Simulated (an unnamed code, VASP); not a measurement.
**Cross-check of C (Graphite) between VASP and the unnamed code**

One calculation is typed for both programs; each brings its own data sets. How far apart do they land? The two relaxations start from unlike cells of this crystal (the structure described is the unnamed code's start), so only their ends are compared.

Calculated with the unnamed code; plane waves, with VASP 6.6.1 beside it; r2SCAN with rVV10.

### 1. The structure

It takes space group P6_3/mmc (No. 194, hexagonal). The conventional cell has a = 2.459 Å, b = 2.459 Å, c = 7.247 Å, α = 90.00°, β = 90.00°, γ = 120.00°. Nearest to C lie 3 C at 1.42 Å. Nearest to C lie 3 C at 1.42 Å.

As a file:

```cif
data_structure
_symmetry_space_group_name_H-M 'P 1'
_symmetry_Int_Tables_number 1
_cell_length_a 2.4589
_cell_length_b 2.4589
_cell_length_c 7.2469
_cell_angle_alpha 90.000
_cell_angle_beta 90.000
_cell_angle_gamma 120.000
_cell_volume 37.95
loop_
_atom_site_label
_atom_site_type_symbol
_atom_site_fract_x
_atom_site_fract_y
_atom_site_fract_z
_atom_site_occupancy
C1 C 0.00000 0.00000 0.75000 1
C2 C 0.00000 0.00000 0.25000 1
C3 C 0.33333 0.66667 0.75000 1
C4 C 0.66667 0.33333 0.25000 1
```

### 2. The unnamed code: relaxation of cell and atoms, r2SCAN with rVV10

The unnamed code runs on its default PAW (the set named soft_2) files.

The relaxed volume is the usual yardstick between codes: in a stiff, nearly cubic crystal its relative difference is about their pressure difference at one cell divided by the bulk modulus.

Contents of input.yaml:

```yaml
crystal:
  lattice:
    - [2.4588909135, 0.0, 0.0]
    - [-1.2294454567, 2.1294619962, 0.0]
    - [0.0, 0.0, 7.2468544826]
  atoms:
    - { symbol: C, position: [0.0, 0.0, 0.75] }
    - { symbol: C, position: [0.0, 0.0, 0.25] }
    - { symbol: C, position: [0.3333333333, 0.6666666667, 0.75] }
    - { symbol: C, position: [0.6666666667, 0.3333333333, 0.25] }
kpoints:
  mp_grid: { grid: [24, 24, 8] }
hamiltonian:
  xc: r2scan
  dispersion: rvv10
scf:
  occupations: { method: methfessel_paxton, width: 0.2 }
output:
  forces: true
  stress: true
  eigenvalues: true
relax:
  adjacent_minimum: "off"
  f_tol: 0.001
  max_steps: 60
  cell: { stress_tol: 0.01 }
```

Started as:

```bash
> dft run input.yaml --threads 4 --pin off --max-ram 14336MiB --backend cpu --events-out ev --progress --plain --runs-dir out
```

Numbers of over 12 decimals in the logs are rounded to 6 here.

Output:

```text
Engine: dft, aarch64-unknown-linux-gnu
Pseudopotentials: kind: paw
Pseudopotential: C, paw, valence charge 4, recommended cutoff 500 eV (meta_gga), C.paw
Functional definition: r2SCAN+rVV10
  parameter k0 = 0.174
  parameter k1 = 0.065
  parameter a1 = 4.9479
  exchange = r2scan_x(k0 = k0, k1 = k1, a1 = a1)
  correlation = r2scan_c + rvv10(11.95, 0.0093)
Crystal: 4 atoms, lattice volume = 37.945 Å³
Basis set: ecut = 500 eV, 957 PW (Γ), exchange–correlation on 96×96×240 points (64 copies of the dense FFT grid, shifted against one another)
Bands: 12, of which v1, the nominal top of the filled ones, is band 8 counted from 1 (7 counted from 0)
Symmetry: 24 space group operations
Space group: P63/mmc (ITA 194), of the structure as read, at distance tolerance 3.4e-5 Å
k-points: 305 of 4608
Non-local potential: C, projectors of the file, l = 0: 2, l = 1: 2, l = 2: 1
PAW form: soft (Blöchl's): semilocal exchange-correlation on the pseudo side does not see the compensation charge
rVV10 density: all electrons in the spheres
PAW frozen core: C, regenerated for the run's functional (the file was generated under x = pbe(κ = 0.804, μ = 0.219515), c = pbe(β = 0.066725))
PAW one-centre angular grid: C, 302 points (default); XC on 239 of its mesh's 2573 points in the sphere
Initial density: superposition of atomic densities (neutral atoms: chi_scale 0, normalization atom), corrected by the library's trained network
Initial wavefunctions: pseudopotential atomic-orbital guess
Functional: x = r2scan, c = r2scan + rvv10(b = 11.95, C = 0.0093); τ floored in thin density (d = 2e-4 eV/Å³)
SCF iter   1: F=—  HF=-1005.890900 eV  |F-HF|=—  |Δ(HF+E_count)|=         —  Δρ=7.80e-3  dr2=6.97e-3  dr2_τ=8.10e-1  ethr=1.77e-3  ⟨swp⟩=5.2  Hψ=20191  notcnv=0
preconditioner: auto → none  [metal: Δε(μ)=0.005 eV  Ē_g=16.471 eV  σ=0.200 eV  W_gap=0.02  n_scr=4 (ndim 8)  ℏωp=24.1 eV  f_vac=0.068  D(μ)=0.07/eV (n_scr^D=0)  sad-step TF]
SCF iter   2: F=—  HF=-1005.966580 eV  |F-HF|=—  |Δ(HF+E_count)|=   7.57e-2  S|Δr|=    0.00e0  Δρ=5.50e-3  dr2=3.76e-3  dr2_τ=1.42e-4  ethr=4.35e-5  ⟨swp⟩=2.0  Hψ=9699  notcnv=0
SCF iter   3: F=—  HF=-1005.966371 eV  |F-HF|=—  |Δ(HF+E_count)|=   2.09e-4  S|Δr|=    0.00e0  Δρ=1.53e-3  dr2=4.80e-4  dr2_τ=1.41e-4  ethr=2.35e-5  ⟨swp⟩=2.3  Hψ=6105  notcnv=0
SCF iter   4: F=—  HF=-1005.966304 eV  |F-HF|=—  |Δ(HF+E_count)|=   6.73e-5  S|Δr|=    0.00e0  Δρ=7.60e-4  dr2=9.57e-5  dr2_τ=7.04e-6  ethr=3.00e-6  ⟨swp⟩=2.0  Hψ=6019  notcnv=0
SCF iter   5: F=—  HF=-1005.966297 eV  |F-HF|=—  |Δ(HF+E_count)|=   7.03e-6  S|Δr|=    0.00e0  Δρ=1.88e-4  dr2=6.24e-6  dr2_τ=7.04e-7  ethr=5.98e-7  ⟨swp⟩=2.2  Hψ=6169  notcnv=0
SCF iter   6: F=—  HF=-1005.966297 eV  |F-HF|=—  |Δ(HF+E_count)|=   2.40e-7  S|Δr|=    0.00e0  Δρ=4.13e-5  dr2=2.68e-7  dr2_τ=2.59e-8  ethr=3.90e-8  ⟨swp⟩=2.3  Hψ=5962  notcnv=0
SCF iter   7: F=-1005.966297 eV  HF=-1005.966297 eV  |F-HF|=1.48e-9  |Δ(HF+E_count)|=   6.67e-9  S|Δr|=    0.00e0  Δρ=8.93e-6  dr2=1.26e-8  dr2_τ=4.10e-10  ethr=6.25e-10  ⟨swp⟩=5.8  Hψ=16821  notcnv=0
SCF 1 converged in 7 iterations: F = -1005.966297 eV  dr2 = 1.26e-8
  greatest PAW one-centre occupation: 0.686 electrons in one spin orbital (limit 2), on the C atom at site 1 (counted from 0), in its partial waves of l = 0
relax step   1: F+E_penalty+E_count = -1005.96629687 eV  Δ(F+E_penalty+E_count) = +0.000e0 eV  max|allowed force component| = 4.811e-16 eV/Å  Δτ_max = 0.0000 Å  P = -1.646 GPa  Ω = 37.945 Å³  (7 SCF iters, dr2 threshold 1.00e-7 eV, accepted)
[...]
relax step   7: F+E_penalty+E_count = -1005.98918208 eV  Δ(F+E_penalty+E_count) = +9.789e-4 eV  max|allowed force component| = 6.199e-16 eV/Å  Δτ_max = 0.0000 Å  P = +0.026 GPa  Ω = 34.844 Å³  stress off target by 2.99e-2 GPa  SCF on the basis re-selected at this cell (its energy is not comparable with the rows above)  (7 SCF iters)
[...]
relax step   8: F+E_penalty+E_count = -1005.98917729 eV  Δ(F+E_penalty+E_count) = +4.781e-6 eV  max|allowed force component| = 3.978e-16 eV/Å  Δτ_max = 0.0000 Å  P = -0.000 GPa  Ω = 34.874 Å³  energy of the carried Pulay correction = -7.223e-6 eV  (5 SCF iters, dr2 threshold 2.23e-9 eV, accepted)
[...]
relax step   9: F+E_penalty+E_count = -1005.98918357 eV  Δ(F+E_penalty+E_count) = -6.273e-6 eV  max|allowed force component| = 4.903e-16 eV/Å  Δτ_max = 0.0000 Å  P = -0.000 GPa  Ω = 34.874 Å³  stress off target by 3.46e-3 GPa  SCF on the basis re-selected at this cell (its energy is not comparable with the rows above)  (4 SCF iters)
basis re-selected at this cell: Δ(F+E_penalty+E_count) = -6.273e-6 eV, ΔP = -0.000 GPa vs the last step (what re-selecting the basis moved, of the pressure what is left beyond the Pulay correction that the steps carried, after the strain that the cell walked since its last selection, with what the two solves' SCF thresholds leave and, on support functions, any second-order correction that the steps lacked; it is no m [...]
SCF converged after 4 iterations
Stability not checked: this state was not tested for a lower state beside it, because cold or Methfessel-Paxton smearing, or corrected tetrahedra, fill the levels in a way that the test cannot read (fill_not_monotonic; see scf.lower_state_search)
Free energy (F): -1005.989184 eV
Harris-Foulkes:  -1005.989184 eV  (|F-HF|=1.93e-12)
Internal energy: -1005.988911 eV  (E = F + TS)
E sigma→0 (E₀):  -1005.989115 eV
Entropy (-TS):   -0.000273 eV (-0.068 meV/atom)
Fermi energy:    7.056210 eV
--- Per-component energies (eV) ---
  E_band       = -42.958270
  E_kinetic    = 363.433839
  E_local      = -604.650417  (includes V_loc(G=0)·N_el)
  E_nonlocal   = 107.769384
  E_hartree    = 182.141153
  E_xc         = -188.247152
  E_vxc        = -261.370602  (∫ρ·V_xc dr)
  E_paw        = -403.503354  (= ΣΔE_a)
  E_vpaw       = -27.000576  (= ΣTr[D̂ρ^β])
  E_aug_tail   = 0.000015  (compensation charges beyond the density's cutoff)
  E_vtau       = 14.577774  (kinetic-family band-sum trace: ∫τ·v_τ [+ j·A + Jᵃ·Aᵃ] dr)
  E_ewald      = -462.833283
  E_core_change = -0.099095  (= ΣΔE_core)
  E_smearing   = -0.000273  (= −TS)
  E_closure    = 0.000000  (closes the sum)
  Σ components = -1005.989184   (vs F -1005.989184, Δ=0.00e0)
--- Forces (eV/Å), atoms counted from 1 ---
  atom   1  C      0.00000000    -0.00000000     0.00000000
  atom   2  C      0.00000000     0.00000000     0.00000000
  atom   3  C     -0.00000000     0.00000000     0.00000000
  atom   4  C      0.00000000    -0.00000000     0.00000000
  max |Σ_I F_I| component: 2.96e-16 eV/Å
--- Stress (GPa, compression-positive) ---
        0.001303       0.000000       0.000000
        0.000000       0.001303       0.000000
        0.000000       0.000000      -0.003457
  P = ⅓ Tr σ = -0.0003 GPa (-0.003 kbar)
--- Band table (eV; the first three rows and the last of 305) ---
  k-point 0: bands = [... 4 lower, 3.8491, 3.8491, 3.8693, 3.8693, 11.4127, 15.8307, 15.8307, 15.8882]
  k-point 1: bands = [... 4 lower, 3.8499, 3.8499, 3.8685, 3.8685, 11.6193, 15.8328, 15.8328, 15.8859]
  k-point 2: bands = [... 4 lower, 3.8520, 3.8520, 3.8663, 3.8663, 12.2102, 15.8388, 15.8388, 15.8795]
  k-point 304: bands = [... 4 lower, -4.0952, -4.0952, 7.0693, 7.0693, 7.0780, 7.0780, 17.5353, 17.5353]
--- Relaxed structure (7 steps of the walk, 7 accepted, 2 SCFs on fresh bases) ---
  F+E_penalty+E_count = -1005.98918357 eV   max|allowed force component| = 4.903e-16 eV/Å   (the final SCF, on the basis selected at the relaxed cell)
  cell:  # Å, volume = 34.8737 Å³
    - [2.455321, -2.8825656107285347e-11, 0.0]
    - [-1.227661, 2.126370, 0.0]
    - [0.0, 0.0, 6.679607]
  atoms:
    - { symbol: C, position: [0, 0, 0.750000] }
    - { symbol: C, position: [0, 0, 0.25] }
    - { symbol: C, position: [0.333333, 0.666667, 0.750000] }
    - { symbol: C, position: [0.666667, 0.333333, 0.25] }
```

The job ended after 44 s (4 threads of Arm Neoverse V1, shared host; peak memory 0.64 GiB).

[end of part 1 of 2]

[Lines on the potential files, build, host, timing and source positions are cut from VASP's logs without a mark.]

[Logs are printed without paths, hosts, clocks, repeated set-up lines and the standing remarks that a program may print on its own settings, such as how far it seeks lower states.]

[Hosts, paths, dates, database ids (printed as entryN), source tags and the programs' standing remarks are cut or masked in the printed files.]

[VASP runs that did not converge can be left out without a line of their own.]
